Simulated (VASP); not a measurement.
# SrGaSi (P-6m2) in VASP: a series of runs

Runs on SrGaSi. Level: PBEsol. Tasks: single point.

Program: VASP 6.6.1. These are calculated values, not measurements. Logs are shortened: lines on timing, memory, paths and dates and some standing lists are left out, and cuts for length are marked.

## Step 1: The cell of the first run

The structure is hexagonal, space group P-6m2 (No. 187). Conventional cell: a = 4.081 Å, b = 4.081 Å, c = 4.683 Å, α = 90.00°, β = 90.00°, γ = 120.00°. Sr (site symmetry -6m2) has 6 Ga at 3.32 Å and 6 Si at 3.32 Å and 6 Sr at 4.08 Å within 4.4 Å. Ga (site symmetry -6m2) has 3 Si at 2.36 Å within 3.1 Å. Within 3.1 Å of Si (site symmetry -6m2) lie 3 Ga at 2.36 Å.

## Step 2: Single point, PBEsol (biaxial strain in the a-b plane: -2.0 %, then relaxed in part)

Contents of INCAR:

```
  ALGO = Normal
  EDIFF = 1E-6
  ENCUT = 520
  GGA = PS
  ISIF = 2
  ISMEAR = 0
  LASPH = T
  LCHARG = F
  LREAL = F
  LWAVE = F
  NBANDS = 20
  NELM = 100
  PREC = Accurate
  SIGMA = 0.1
```

Contents of KPOINTS:

```
k-points
0
Gamma
  12 12 10
```

Contents of POSCAR:

```
SrGaSi
1.0
    4.0814188242      0.0000000000      0.0000000000
   -2.0407094121      3.5346123852      0.0000000000
    0.0000000000      0.0000000000      4.6828467323
Sr Ga Si
1 1 1
Direct
    0.0000000000      0.0000000000      0.0000000000
    0.3333333333      0.6666666667      0.5000000000
    0.6666666667      0.3333333333      0.5000000000
```

Potentials or basis: VASP PAW PBE potentials, release 64 (Sr_sv, Ga_d, Si).

Command:

```bash
> cat potpaw_PBE.64/Sr_sv/POTCAR potpaw_PBE.64/Ga_d/POTCAR potpaw_PBE.64/Si/POTCAR > POTCAR
> mpirun -np 1 vasp_std > vasp.out
```

OUTCAR:

```text
EDIFF = 1E-6
   ENCUT = 520
   GGA = PS
   ISIF = 2
   ISMEAR = 0
   LASPH = T
   LREAL = F
   NELM = 100
   PREC = Accurate

 ion  position               nearest neighbor table
   1  0.000  0.000  0.000-   2 3.32   3 3.32   2 3.32   3 3.32   2 3.32   2 3.32   3 3.32   3 3.32
                             3 3.32   3 3.32   2 3.32   2 3.32
   2  0.333  0.667  0.500-   3 2.36   3 2.36   3 2.36   1 3.32   1 3.32   1 3.32   1 3.32   1 3.32
                             1 3.32
   3  0.667  0.333  0.500-   2 2.36   2 2.36   2 2.36   1 3.32   1 3.32   1 3.32   1 3.32   1 3.32
                             1 3.32

  LATTYP: Found a hexagonal cell.
 ALAT       =     4.0814188242
 C/A-ratio  =     1.1473575573

  Lattice vectors:

 A1 = (   4.0814188242,   0.0000000000,   0.0000000000)
 A2 = (  -2.0407094121,   3.5346123852,   0.0000000000)
 A3 = (   0.0000000000,   0.0000000000,   4.6828467323)

Analysis of symmetry for initial positions (statically):
=====================================================================
 Subroutine PRICEL returns:
 Original cell was already a primitive cell.

 Routine SETGRP: Setting up the symmetry group for a
 hexagonal supercell.

 Subroutine GETGRP returns: Found 12 space group operations
 (whereof 12 operations were pure point group operations)
 out of a pool of 24 trial point group operations.

The static configuration has the point symmetry D_3h.

Analysis of symmetry for dynamics (positions and initial velocities):
=====================================================================
 Subroutine PRICEL returns:
 Original cell was already a primitive cell.

 Routine SETGRP: Setting up the symmetry group for a
 hexagonal supercell.

 Subroutine GETGRP returns: Found 12 space group operations
 (whereof 12 operations were pure point group operations)
 out of a pool of 24 trial point group operations.

The dynamic configuration has the point symmetry D_3h.

 Subroutine INISYM returns: Found 12 space group operations
 (whereof 12 operations are pure point group operations),
 and found     1 'primitive' translations

----------------------------------------------------------------------------------------

                                     Primitive cell

  volume of cell :      67.5558

  direct lattice vectors                    reciprocal lattice vectors
     4.081418824  0.000000000  0.000000000     0.245012836  0.141458227  0.000000000
    -2.040709412  3.534612385  0.000000000     0.000000000  0.282916453  0.000000000
[... 82 lines left out ...]
   LNONCOLLINEAR =      F non collinear calculations
   LSORBIT =      F    spin-orbit coupling
   LASPH  =      T    aspherical Exc in radial PAW
   ENCUT  =  520.0 eV  38.22 Ry    6.18 a.u.   7.59  7.59  8.71*2*pi/ulx,y,z
   NELM   =    100;   NELMIN=  2; NELMDL= -5     # of ELM steps
   EDIFF  = 0.1E-05   stopping-criterion for ELM
   LREAL  =      F    real-space projection
   EDIFFG = 0.1E-04   stopping-criterion for IOM
   NSW    =      0    number of steps for IOM
   IBRION =     -1    ionic relax: 0-MD 1-quasi-New 2-CG
   NFREE  =      0    steps in history (QN), initial steepest desc. (CG)
   ISIF   =      2    stress and relaxation
   ISYM   =      2    0-nonsym 1-usesym 2-fastsym
   POTIM  = 0.5000    time-step for ionic-motion
   TEBEG  =    0.0;   TEEND  =   0.0 temperature during run
   PSTRESS=    0.0 pullay stress
   NELECT =      27.0000    total number of electrons
   NUPDOWN=      -1.0000    fix difference up-down
   EMIN   =  10.00;   EMAX   =-10.00  energy-range for DOS
   EFERMI =   0.00;   METHOD = LEGACY
   ISMEAR =     0;   SIGMA  =   0.10  broadening in eV -4-tet -1-fermi 0-gaus
   EFERMI_NEDOS =   21; number of points for ismear=-14 and -15
   IALGO  =     38    algorithm
   IMIX   =      4    mixing-type and parameters
     AMIX     =   0.40;   BMIX     =  1.00
     AMIX_MAG =   1.60;   BMIX_MAG =  1.00
  volume/ion in A,a.u.               =      22.52       151.96
  Fermi-wavevector in a.u.,A,eV,Ry     =   1.205892  2.278806 19.785262  1.454176
  Thomas-Fermi vector in A             =   2.341575
   LORBIT       =      0    0 simple, 1 ext, 2 COOP (PROOUT), +10 PAW based schemes
   GGA     = PS    functional components
   LHFCALC =     F    Hartree Fock is set to
   AEXX    =    0.0000 exact exchange contribution
   IVDW    =     0    specifies the selected vdW correction
   LEPSILON=     F    determine dielectric tensor
   LRPA    =     F    only Hartree local field effects (RPA)
 non-spin polarized calculation
 Gauss-broadening in eV      SIGMA  =   0.10
  energy-cutoff  :      520.00
  volume of cell :       67.56
 maximum number of plane-waves:      1842
   NGX = 15   NGY = 15   NGZ = 17

 number of electron      26.9999994 magnetization

 Free energy of the ion-electron system (eV)
  ---------------------------------------------------
  ext. energy  EPLUGINS =         0.00000000
  ---------------------------------------------------
  free energy    TOTEN  =       -12.42777736 eV

  energy without entropy =      -12.42225357  energy(sigma->0) =      -12.42501547

 E-fermi :   5.0094     XC(G=0): -10.0486

 val. band max:        5.0044432087   @ k =   0.1667   0.0000   0.0000
 cond. band min:       5.0099333771   @ k =   0.3333   0.2500   0.0000
 fundamental gap:      0.0054901684
 Fermi energy:         5.0093996162

 k-point     1 :       0.0000    0.0000    0.0000
  band No.  band energies     occupation
      1     -30.1254      2.00000
      2     -12.3059      2.00000
      3     -12.0841      2.00000
      4     -12.0841      2.00000
      5     -10.0632      2.00000
      6     -10.0632      2.00000
[... 541 lines left out ...]
     19       9.9818      0.00000
     20      10.9155      0.00000

 [... further k-points ...]
[... 5 lines left out ...]
  --------------------------------------------------------------------------------------
  -------------------------------------------------------------------------------------
  Total        1.6444596      1.6444596      0.0666717      0.0000000      0.0000000      0.0000000
  in kB       39.0005652     39.0005652      1.5812081      0.0000000      0.0000000      0.0000000
  external PRESSURE =      26.5274462 kB  Pullay stress =       0.0000000 kB

 VOLUME and BASIS-vectors are now :
 -----------------------------------------------------------------------------
  energy-cutoff  :      520.00
  volume of cell :       67.56
      direct lattice vectors                 reciprocal lattice vectors
     4.081418824  0.000000000  0.000000000     0.245012836  0.141458227  0.000000000
    -2.040709412  3.534612385  0.000000000     0.000000000  0.282916453  0.000000000
     0.000000000  0.000000000  4.682846732     0.000000000  0.000000000  0.213545319

 POSITION                                       TOTAL-FORCE (eV/Angst)
 -----------------------------------------------------------------------------------
      0.00000      0.00000      0.00000        -0.000000      0.000000      0.000000
     -0.00000      2.35641      2.34142        -0.000000     -0.000000      0.000000
      2.04071      1.17820      2.34142         0.000000     -0.000000      0.000000
 -----------------------------------------------------------------------------------
    total drift:                                0.000002     -0.000001     -0.000000

  FREE ENERGIE OF THE ION-ELECTRON SYSTEM (eV)
  ---------------------------------------------------
  free  energy   TOTEN  =       -12.4277773595 eV

  energy  without entropy=      -12.4222535747  energy(sigma->0) =      -12.42501547
```

OSZICAR:

```text
N       E                     dE             d eps       ncg     rms          rms(c)
DAV:   1     0.184764406576E+03    0.18476E+03   -0.12846E+04  4632   0.171E+03
DAV:   2     0.505853550033E+01   -0.17971E+03   -0.17228E+03  4688   0.398E+02
DAV:   3    -0.119726431329E+02   -0.17031E+02   -0.16771E+02  5312   0.101E+02
DAV:   4    -0.126521377863E+02   -0.67949E+00   -0.67634E+00  8024   0.170E+01
DAV:   5    -0.126621633530E+02   -0.10026E-01   -0.10018E-01  5656   0.170E+00    0.188E+01
DAV:   6    -0.124744636857E+02    0.18770E+00   -0.37118E-01  6436   0.804E+00    0.113E+01
DAV:   7    -0.124300269056E+02    0.44437E-01   -0.19166E-01  7028   0.345E+00    0.688E-01
DAV:   8    -0.124277924006E+02    0.22345E-02   -0.28086E-02  5908   0.145E+00    0.317E-01
DAV:   9    -0.124277596722E+02    0.32728E-04   -0.14818E-03  7180   0.258E-01    0.153E-01
DAV:  10    -0.124277730067E+02   -0.13335E-04   -0.10754E-04  6816   0.647E-02    0.528E-02
DAV:  11    -0.124277775946E+02   -0.45878E-05   -0.11833E-05  6616   0.365E-02    0.145E-02
DAV:  12    -0.124277773595E+02    0.23510E-06   -0.93505E-07  3628   0.103E-02
   1 F= -.12427777E+02 E0= -.12425015E+02  d E =-.552378E-02
```

It took 1.8 min on 1 thread of Intel Xeon Platinum 8259CL at 2.50GHz (Skylake/Cascade Lake), shared host; peak memory 0.31 GiB.

What came out:

| Quantity | Value |
| --- | --- |
| Free energy | -12.4278 eV |
| Pressure | 2.7 GPa |

Levels at points of the mesh, in eV from the Fermi level:
| k point | band 11 | band 12 | band 13 | band 14 | band 15 | band 16 | band 17 | band 18 |
| --- | --- | --- | --- | --- | --- | --- | --- | --- |
| (0.00, 0.00, 0.00) | -2.04 | -1.22 | -1.22 | -0.33 | 0.67 | 2.92 | 2.92 | 4.46 |
| (0.50, 0.00, 0.00) | -7.12 | -2.36 | -1.75 | -0.62 | 1.46 | 2.80 | 3.34 | 3.72 |
| (0.00, 0.00, 0.50) | -4.56 | -0.78 | -0.78 | 1.16 | 1.44 | 1.44 | 2.78 | 2.78 |
| (0.50, 0.00, 0.50) | -6.54 | -2.78 | -1.89 | -1.34 | 0.98 | 3.83 | 5.18 | 5.84 |

Caveat: the cell differs from its parent crystal (biaxial strain in the a-b plane: -2.0 %, then relaxed in part); the PAW data sets were made with another functional, which shifts forces and pressure a little.

## Step 3: Single point, PBEsol

This run uses another cell than the first one, of 23.17 Å³/atom, 1.029 times its volume.

Contents of INCAR:

```
PREC     = Accurate       # precision mode
ENCUT    = 520            # plane-wave cutoff, eV
EDIFF    = 1E-6           # SCF threshold, eV
ISMEAR   = 0              # smearing method
SIGMA    = 0.1            # smearing width, eV
LREAL    = F              # projectors in reciprocal space
LASPH    = T              # aspherical terms in the spheres
NELM     = 100            # most SCF steps
ALGO     = Normal         # electronic algorithm
ISIF     = 2              # what is computed and relaxed
LWAVE    = F              # write WAVECAR
LCHARG   = F              # write CHGCAR
GGA      = PS             # functional
NBANDS   = 20             # bands
```

Contents of KPOINTS:

```
regular mesh
0
Gamma
  12 12 10
```

Contents of POSCAR:

```
SrGaSi
1.0
    4.1647130859      0.0000000000      0.0000000000
   -2.0823565429      3.6067473319      0.0000000000
    0.0000000000      0.0000000000      4.6273189055
Sr Ga Si
1 1 1
Direct
    0.0000000000      0.0000000000      0.0000000000
    0.3333333333      0.6666666667      0.5000000000
    0.6666666667      0.3333333333      0.5000000000
```

Potentials or basis: VASP PAW PBE potentials, release 64 (Sr_sv, Ga_d, Si).

Command:

```bash
> cat potpaw_PBE.64/Sr_sv/POTCAR potpaw_PBE.64/Ga_d/POTCAR potpaw_PBE.64/Si/POTCAR > POTCAR
> mpirun -np 1 vasp_std > vasp.out
```

Run time: 1.7 min. Hardware: 1 thread of Intel Xeon Platinum 8259CL at 2.50GHz (Skylake/Cascade Lake), shared host; peak memory 0.32 GiB.

Results (log left out):

```
Free energy : -12.4602 eV
Pressure    : 0.1 GPa
```

Levels at points of the mesh, in eV from the Fermi level:
| k point | band 11 | band 12 | band 13 | band 14 | band 15 | band 16 |
| --- | --- | --- | --- | --- | --- | --- |
| (0.00, 0.00, 0.00) | -1.83 | -1.33 | -1.33 | -0.16 | 0.19 | 2.76 |
| (0.50, 0.00, 0.00) | -7.03 | -2.36 | -1.57 | -0.70 | 1.53 | 2.86 |
| (0.00, 0.00, 0.50) | -4.44 | -0.86 | -0.86 | 0.69 | 1.28 | 1.28 |
| (0.50, 0.00, 0.50) | -6.44 | -2.77 | -1.89 | -1.32 | 0.85 | 4.00 |

Caveat: the PAW data sets were made with another functional, which shifts forces and pressure a little.
